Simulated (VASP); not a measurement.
# YbNi2 (Fd-3m) in VASP: single point with r2SCAN

Aim: the single point of YbNi2 with r2SCAN.

Program: VASP 6.6.1. These are calculated values, not measurements. Logs are shortened: lines on timing, memory, paths and dates and some standing lists are left out, and cuts for length are marked.

## (1) The cell of the first run

Symmetry: Fd-3m, No. 227, cubic system. Conventional cell: a = 7.058 Å, b = 7.058 Å, c = 7.058 Å, α = 90.00°, β = 90.00°, γ = 90.00°. Ni (site symmetry -3m) has 6 Ni at 2.50 Å and 6 Yb at 2.93 Å within 3.3 Å. Within 3.9 Å of Yb (site symmetry -43m) lie 12 Ni at 2.93 Å and 4 Yb at 3.06 Å.

## (2) Single point, r2SCAN

POSCAR

```
YbNi2
1.0
    0.0000000000      3.5290597900      3.5290597900
    3.5290597900      0.0000000000      3.5290597900
    3.5290597900      3.5290597900      0.0000000000
Ni Yb
4 2
Direct
    0.6250000000      0.6250000000      0.6250000000
    0.1250000000      0.6250000000      0.6250000000
    0.6250000000      0.6250000000      0.1250000000
    0.6250000000      0.1250000000      0.6250000000
    0.0000000000      0.0000000000      0.0000000000
    0.2500000000      0.2500000000      0.2500000000
```

INCAR.step1

```
PREC = Accurate
ENCUT = 520
ISMEAR = -1
SIGMA = 0.1
LREAL = False
LASPH = True
NELM = 60
NBANDS = 53
GGA = PE
ALGO = Normal
EDIFF = 1E-4
LWAVE = True
LCHARG = False
```

INCAR.step2

```
PREC = Accurate
ENCUT = 520
EDIFF = 1E-6
ISMEAR = -1
SIGMA = 0.1
LREAL = False
LASPH = True
NELM = 60
ALGO = Normal
ISIF = 2
LWAVE = False
LCHARG = False
METAGGA = R2SCAN
LMIXTAU = True
NBANDS = 53
ISTART = 1
```

KPOINTS

```
Automatic mesh
0
Gamma
  5 5 5
```

Potentials or basis: VASP PAW PBE potentials, release 64 (Ni, Yb).

Launch:

```sh
$ cat potpaw_PBE.64/Ni/POTCAR potpaw_PBE.64/Yb/POTCAR > POTCAR
$ cp INCAR.step1 INCAR
$ mpirun -np 1 vasp_std > vasp.out
$ cp INCAR.step2 INCAR
$ mpirun -np 1 vasp_std > vasp.out
```

OUTCAR:

```text
PREC = Accurate
   ENCUT = 520
   EDIFF = 1E-6
   ISMEAR = -1
   LREAL = False
   LASPH = True
   NELM = 60
   ISIF = 2
   METAGGA = R2SCAN
   ISTART = 1

 ion  position               nearest neighbor table
   1  0.625  0.625  0.625-   2 2.50   3 2.50   4 2.50   3 2.50   4 2.50   2 2.50   6 2.93   5 2.93
                             6 2.93   5 2.93   6 2.93   5 2.93
   2  0.125  0.625  0.625-   1 2.50   3 2.50   4 2.50   1 2.50   3 2.50   4 2.50   5 2.93   6 2.93
                             5 2.93   6 2.93   6 2.93   5 2.93
   3  0.625  0.625  0.125-   1 2.50   1 2.50   2 2.50   4 2.50   4 2.50   2 2.50   6 2.93   5 2.93
                             6 2.93   5 2.93   6 2.93   5 2.93
   4  0.625  0.125  0.625-   1 2.50   3 2.50   1 2.50   2 2.50   3 2.50   2 2.50   6 2.93   5 2.93
                             6 2.93   5 2.93   6 2.93   5 2.93
   5  0.000  0.000  0.000-   3 2.93   4 2.93   2 2.93   3 2.93   2 2.93   4 2.93   1 2.93   1 2.93
                             1 2.93   2 2.93   3 2.93   4 2.93   6 3.06   6 3.06   6 3.06   6 3.06
   6  0.250  0.250  0.250-   2 2.93   4 2.93   2 2.93   3 2.93   3 2.93   4 2.93   1 2.93   4 2.93
                             1 2.93   1 2.93   2 2.93   3 2.93   5 3.06   5 3.06   5 3.06   5 3.06

  LATTYP: Found a face centered cubic cell.
 ALAT       =     7.0581195800

  Lattice vectors:

 A1 = (   0.0000000000,   3.5290597900,   3.5290597900)
 A2 = (   3.5290597900,   0.0000000000,   3.5290597900)
 A3 = (   3.5290597900,   3.5290597900,   0.0000000000)

Analysis of symmetry for initial positions (statically):
=====================================================================
 Subroutine PRICEL returns:
 Original cell was already a primitive cell.

 Routine SETGRP: Setting up the symmetry group for a
 face centered cubic supercell.

 Subroutine GETGRP returns: Found 48 space group operations
 (whereof 24 operations were pure point group operations)
 out of a pool of 48 trial point group operations.

The static configuration has the point symmetry T_d .
 The point group associated with its full space group is O_h .

Analysis of symmetry for dynamics (positions and initial velocities):
=====================================================================
 Subroutine PRICEL returns:
 Original cell was already a primitive cell.

 Routine SETGRP: Setting up the symmetry group for a
 face centered cubic supercell.

 Subroutine GETGRP returns: Found 48 space group operations
 (whereof 24 operations were pure point group operations)
 out of a pool of 48 trial point group operations.

The dynamic configuration has the point symmetry T_d .
 The point group associated with its full space group is O_h .

 Subroutine INISYM returns: Found 48 space group operations
 (whereof 24 operations are pure point group operations),
 and found     1 'primitive' translations

----------------------------------------------------------------------------------------

                                     Primitive cell

  volume of cell :      87.9037

  direct lattice vectors                    reciprocal lattice vectors
     0.000000000  3.529059790  3.529059790    -0.141680796  0.141680796  0.141680796
     3.529059790  0.000000000  3.529059790     0.141680796 -0.141680796  0.141680796
     3.529059790  3.529059790  0.000000000     0.141680796  0.141680796 -0.141680796

  length of vectors
     4.990844217  4.990844217  4.990844217     0.245398337  0.245398337  0.245398337

  position of ions in fractional coordinates (direct lattice)
     0.625000000  0.625000000  0.625000000
     0.125000000  0.625000000  0.625000000
     0.625000000  0.625000000  0.125000000
     0.625000000  0.125000000  0.625000000
     0.000000000  0.000000000  0.000000000
     0.250000000  0.250000000  0.250000000

  ion indices of the primitive-cell ions
   primitive index   ion index
                 1           1
                 2           2
                 3           3
                 4           4
                 5           5
                 6           6

----------------------------------------------------------------------------------------

 KPOINTS: Automatic mesh

Automatic generation of k-mesh.
 Grid dimensions read from file:
 generate k-points for:    5    5    5

 Generating k-lattice:

  Cartesian coordinates                     Fractional coordinates (reciprocal lattice)
    -0.028336159  0.028336159  0.028336159     0.200000000  0.000000000  0.000000000
     0.028336159 -0.028336159  0.028336159     0.000000000  0.200000000  0.000000000
     0.028336159  0.028336159 -0.028336159     0.000000000  0.000000000  0.200000000

  Length of vectors
     0.049079667  0.049079667  0.049079667

  Shift w.r.t. Gamma in fractional coordinates (k-lattice)
     0.000000000  0.000000000  0.000000000

 Subroutine IBZKPT returns following result:
 ===========================================

 Found     10 irreducible k-points:

 Following reciprocal coordinates:
            Coordinates               Weight
  0.000000  0.000000  0.000000      1.000000
  0.200000  0.000000  0.000000      8.000000
  0.400000  0.000000  0.000000      8.000000
  0.200000  0.200000  0.000000      6.000000
  0.400000  0.200000  0.000000     24.000000
 -0.400000  0.200000  0.000000     24.000000
 -0.200000  0.200000  0.000000     12.000000
  0.400000  0.400000  0.000000      6.000000
 -0.400000  0.400000  0.000000     12.000000
 -0.400000  0.400000  0.200000     24.000000
   k-points           NKPTS =     10   k-points in BZ     NKDIM =     10   number of bands    NBANDS=     53
   number of dos      NEDOS =    301   number of ions     NIONS =      6
   total plane-waves  NPLWV =  64000
   dimension x,y,z NGX =    40 NGY =   40 NGZ =   40
   dimension x,y,z NGXF=    80 NGYF=   80 NGZF=   80
   ions per type =               4   2
   NGX,Y,Z   is equivalent  to a cutoff of  13.32, 13.32, 13.32 a.u.
   NGXF,Y,Z  is equivalent  to a cutoff of  26.65, 26.65, 26.65 a.u.
 SYSTEM =  unknown system
   PREC   = accura    normal or accurate (medium, high low for compatibility)
   ISTART =      1    job   : 0-new  1-cont  2-samecut
   ICHARG =      0    charge: 1-file 2-atom 10-const
   ISPIN  =      1    spin polarized calculation?
   LNONCOLLINEAR =      F non collinear calculations
   LSORBIT =      F    spin-orbit coupling
   LASPH  =      T    aspherical Exc in radial PAW
   ENCUT  =  520.0 eV  38.22 Ry    6.18 a.u.   9.28  9.28  9.28*2*pi/ulx,y,z
   NELM   =     60;   NELMIN=  2; NELMDL=  0     # of ELM steps
   EDIFF  = 0.1E-05   stopping-criterion for ELM
   LREAL  =      F    real-space projection
   EDIFFG = 0.1E-04   stopping-criterion for IOM
   NSW    =      0    number of steps for IOM
   IBRION =     -1    ionic relax: 0-MD 1-quasi-New 2-CG
   NFREE  =      0    steps in history (QN), initial steepest desc. (CG)
   ISIF   =      2    stress and relaxation
   ISYM   =      2    0-nonsym 1-usesym 2-fastsym
   POTIM  = 0.5000    time-step for ionic-motion
   TEBEG  =    0.0;   TEEND  =   0.0 temperature during run
   PSTRESS=    0.0 pullay stress
   NELECT =      88.0000    total number of electrons
   NUPDOWN=      -1.0000    fix difference up-down
   EMIN   =  10.00;   EMAX   =-10.00  energy-range for DOS
   EFERMI =   0.00;   METHOD = LEGACY
   ISMEAR =    -1;   SIGMA  =   0.10  broadening in eV -4-tet -1-fermi 0-gaus
   EFERMI_NEDOS =   21; number of points for ismear=-14 and -15
   IALGO  =     38    algorithm
   IMIX   =      4    mixing-type and parameters
     AMIX     =   0.40;   BMIX     =  1.00
     AMIX_MAG =   1.60;   BMIX_MAG =  1.00
  volume/ion in A,a.u.               =      14.65        98.87
  Fermi-wavevector in a.u.,A,eV,Ry     =   1.637696  3.094797 36.491495  2.682049
  Thomas-Fermi vector in A             =   2.728793
   LORBIT       =      0    0 simple, 1 ext, 2 COOP (PROOUT), +10 PAW based schemes
   METAGGA = R2SCAN    functional components
   LHFCALC =     F    Hartree Fock is set to
   AEXX    =    0.0000 exact exchange contribution
   IVDW    =     0    specifies the selected vdW correction
   LEPSILON=     F    determine dielectric tensor
   LRPA    =     F    only Hartree local field effects (RPA)
 non-spin polarized calculation
  energy-cutoff  :      520.00
  volume of cell :       87.90
 maximum number of plane-waves:      2421
 NGX is ok and might be reduce to    40
   NGX = 19   NGY = 19   NGZ = 19

 number of electron      88.0000047 magnetization

 Free energy of the ion-electron system (eV)
  ---------------------------------------------------
  ext. energy  EPLUGINS =         0.00000000
  ---------------------------------------------------
  free energy    TOTEN  =      -120.98582156 eV

  energy without entropy =     -120.58866260  energy(sigma->0) =     -120.78724208

 E-fermi :   5.9450     XC(G=0): -13.5335

 val. band max:        5.8947908409   @ k =  -0.4000   0.4000   0.2000
 cond. band min:       5.9471688692   @ k =   0.2000   0.2000   0.0000
 fundamental gap:      0.0523780283
 Fermi energy:         5.9449971061

 k-point     1 :       0.0000    0.0000    0.0000
  band No.  band energies     occupation
      1     -46.9996      2.00000
      2     -46.8662      2.00000
      3     -18.8879      2.00000
      4     -18.8879      2.00000
      5     -18.8879      2.00000
      6     -18.3934      2.00000
[... 45 lines left out ...]
     52       8.7792      0.00000
     53      13.6549      0.00000

 k-point     2 :       0.2000    0.0000    0.0000
  band No.  band energies     occupation
      1     -46.9902      2.00000
      2     -46.8755      2.00000
      3     -18.9104      2.00000
      4     -18.9103      2.00000
      5     -18.8927      2.00000
      6     -18.3983      2.00000
[... 45 lines left out ...]
     52       9.9060      0.00000
     53      13.6680      0.00000
[... 390 lines left out ...]
     52      10.7307      0.00000
     53      10.8653      0.00000

 k-point    10 :      -0.4000    0.4000    0.2000
  band No.  band energies     occupation
      1     -46.9495      2.00000
      2     -46.9163      2.00000
      3     -19.0254      2.00000
      4     -18.9970      2.00000
      5     -18.7315      2.00000
      6     -18.5677      2.00000
[... 45 lines left out ...]
     52      10.6821      0.00000
     53      11.0498      0.00000

------------------------ aborting loop because EDIFF is reached ----------------------------------------

  FORCE on cell =-STRESS in cart. coord.  units (eV):
  Direction    XX          YY          ZZ          XY          YZ          ZX
  --------------------------------------------------------------------------------------
  -------------------------------------------------------------------------------------
  Total       -0.0160076     -0.0160076     -0.0160076     -0.0000000     -0.0000000      0.0000000
  in kB       -0.2917630     -0.2917630     -0.2917630     -0.0000000     -0.0000000      0.0000000
  external PRESSURE =      -0.2917630 kB  Pullay stress =       0.0000000 kB

 VOLUME and BASIS-vectors are now :
 -----------------------------------------------------------------------------
  energy-cutoff  :      520.00
  volume of cell :       87.90
      direct lattice vectors                 reciprocal lattice vectors
     0.000000000  3.529059790  3.529059790    -0.141680796  0.141680796  0.141680796
     3.529059790  0.000000000  3.529059790     0.141680796 -0.141680796  0.141680796
     3.529059790  3.529059790  0.000000000     0.141680796  0.141680796 -0.141680796

 POSITION                                       TOTAL-FORCE (eV/Angst)
 -----------------------------------------------------------------------------------
      4.41132      4.41132      4.41132        -0.000000     -0.000000     -0.000000
      4.41132      2.64679      2.64679        -0.000000     -0.000000     -0.000000
      2.64679      2.64679      4.41132        -0.000000     -0.000000     -0.000000
      2.64679      4.41132      2.64679        -0.000000     -0.000000     -0.000000
      0.00000      0.00000      0.00000         0.000000      0.000000      0.000000
      1.76453      1.76453      1.76453        -0.000000      0.000000     -0.000000
 -----------------------------------------------------------------------------------
    total drift:                               -0.000000     -0.000000      0.000000

  FREE ENERGIE OF THE ION-ELECTRON SYSTEM (eV)
  ---------------------------------------------------
  free  energy   TOTEN  =      -120.9858215595 eV

  energy  without entropy=     -120.5886625956  energy(sigma->0) =     -120.78724208
```

It took 8.2 min on 1 thread of Intel Xeon Platinum 8259CL at 2.50GHz (Skylake/Cascade Lake), shared host; peak memory 0.29 GiB.

Results:

- Free energy: -120.9858 eV
- Pressure: 0.0 GPa
- Band gap on the k mesh: zero (bands 44 and 45 overlap by 0.27 eV)

Caveat: the PAW data sets were made with another functional, which shifts forces and pressure a little; spin-orbit coupling is left out, which moves the levels of the heavy elements. Spin polarisation is off, so any magnetic state and its effect on volume and gap are missing.

The gap in the log of VASP goes by the Fermi energy; the results here count the filled bands.